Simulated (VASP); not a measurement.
ZrGe2S, 8 atoms in the cell. The cell holds a slab with vacuum, 8 atoms: a = 3.626 Å, b = 3.626 Å, c = 23.019 Å, α = 90.00°, β = 90.00°, γ = 90.00°. 

- Program: VASP 6.6.1
- Task: single point
- Functional: PBE
- Potentials or basis: VASP PAW PBE potentials, release 54 (Ge, Zr_sv, S)
- Cutoff: 900 eV
- k mesh: 5 × 5 × 1
- Occupations: fermi-dirac, width 0.05 eV
- Spin: no spin polarisation
- Dipole correction: yes
- Further INCAR settings: ALGO = Normal; EDIFF = 1e-07

Potentials or basis: VASP PAW PBE potentials, release 54 (Ge, Zr_sv, S).

The run is started by

```console
$ cat potpaw_PBE.54/Ge/POTCAR potpaw_PBE.54/Zr_sv/POTCAR potpaw_PBE.54/S/POTCAR > POTCAR
$ mpirun -np 1 vasp_std > vasp.out
```

Hardware: 1 thread of Intel(R) Xeon(R) 6975P-C (Granite Rapids), on a shared host.

How long does it take, and how much memory?

Run time: 3.1 min on 1 thread of Intel(R) Xeon(R) 6975P-C (Granite Rapids) (shared host), peak memory 0.7 GiB. Counts: scf iterations 24, k points 6.
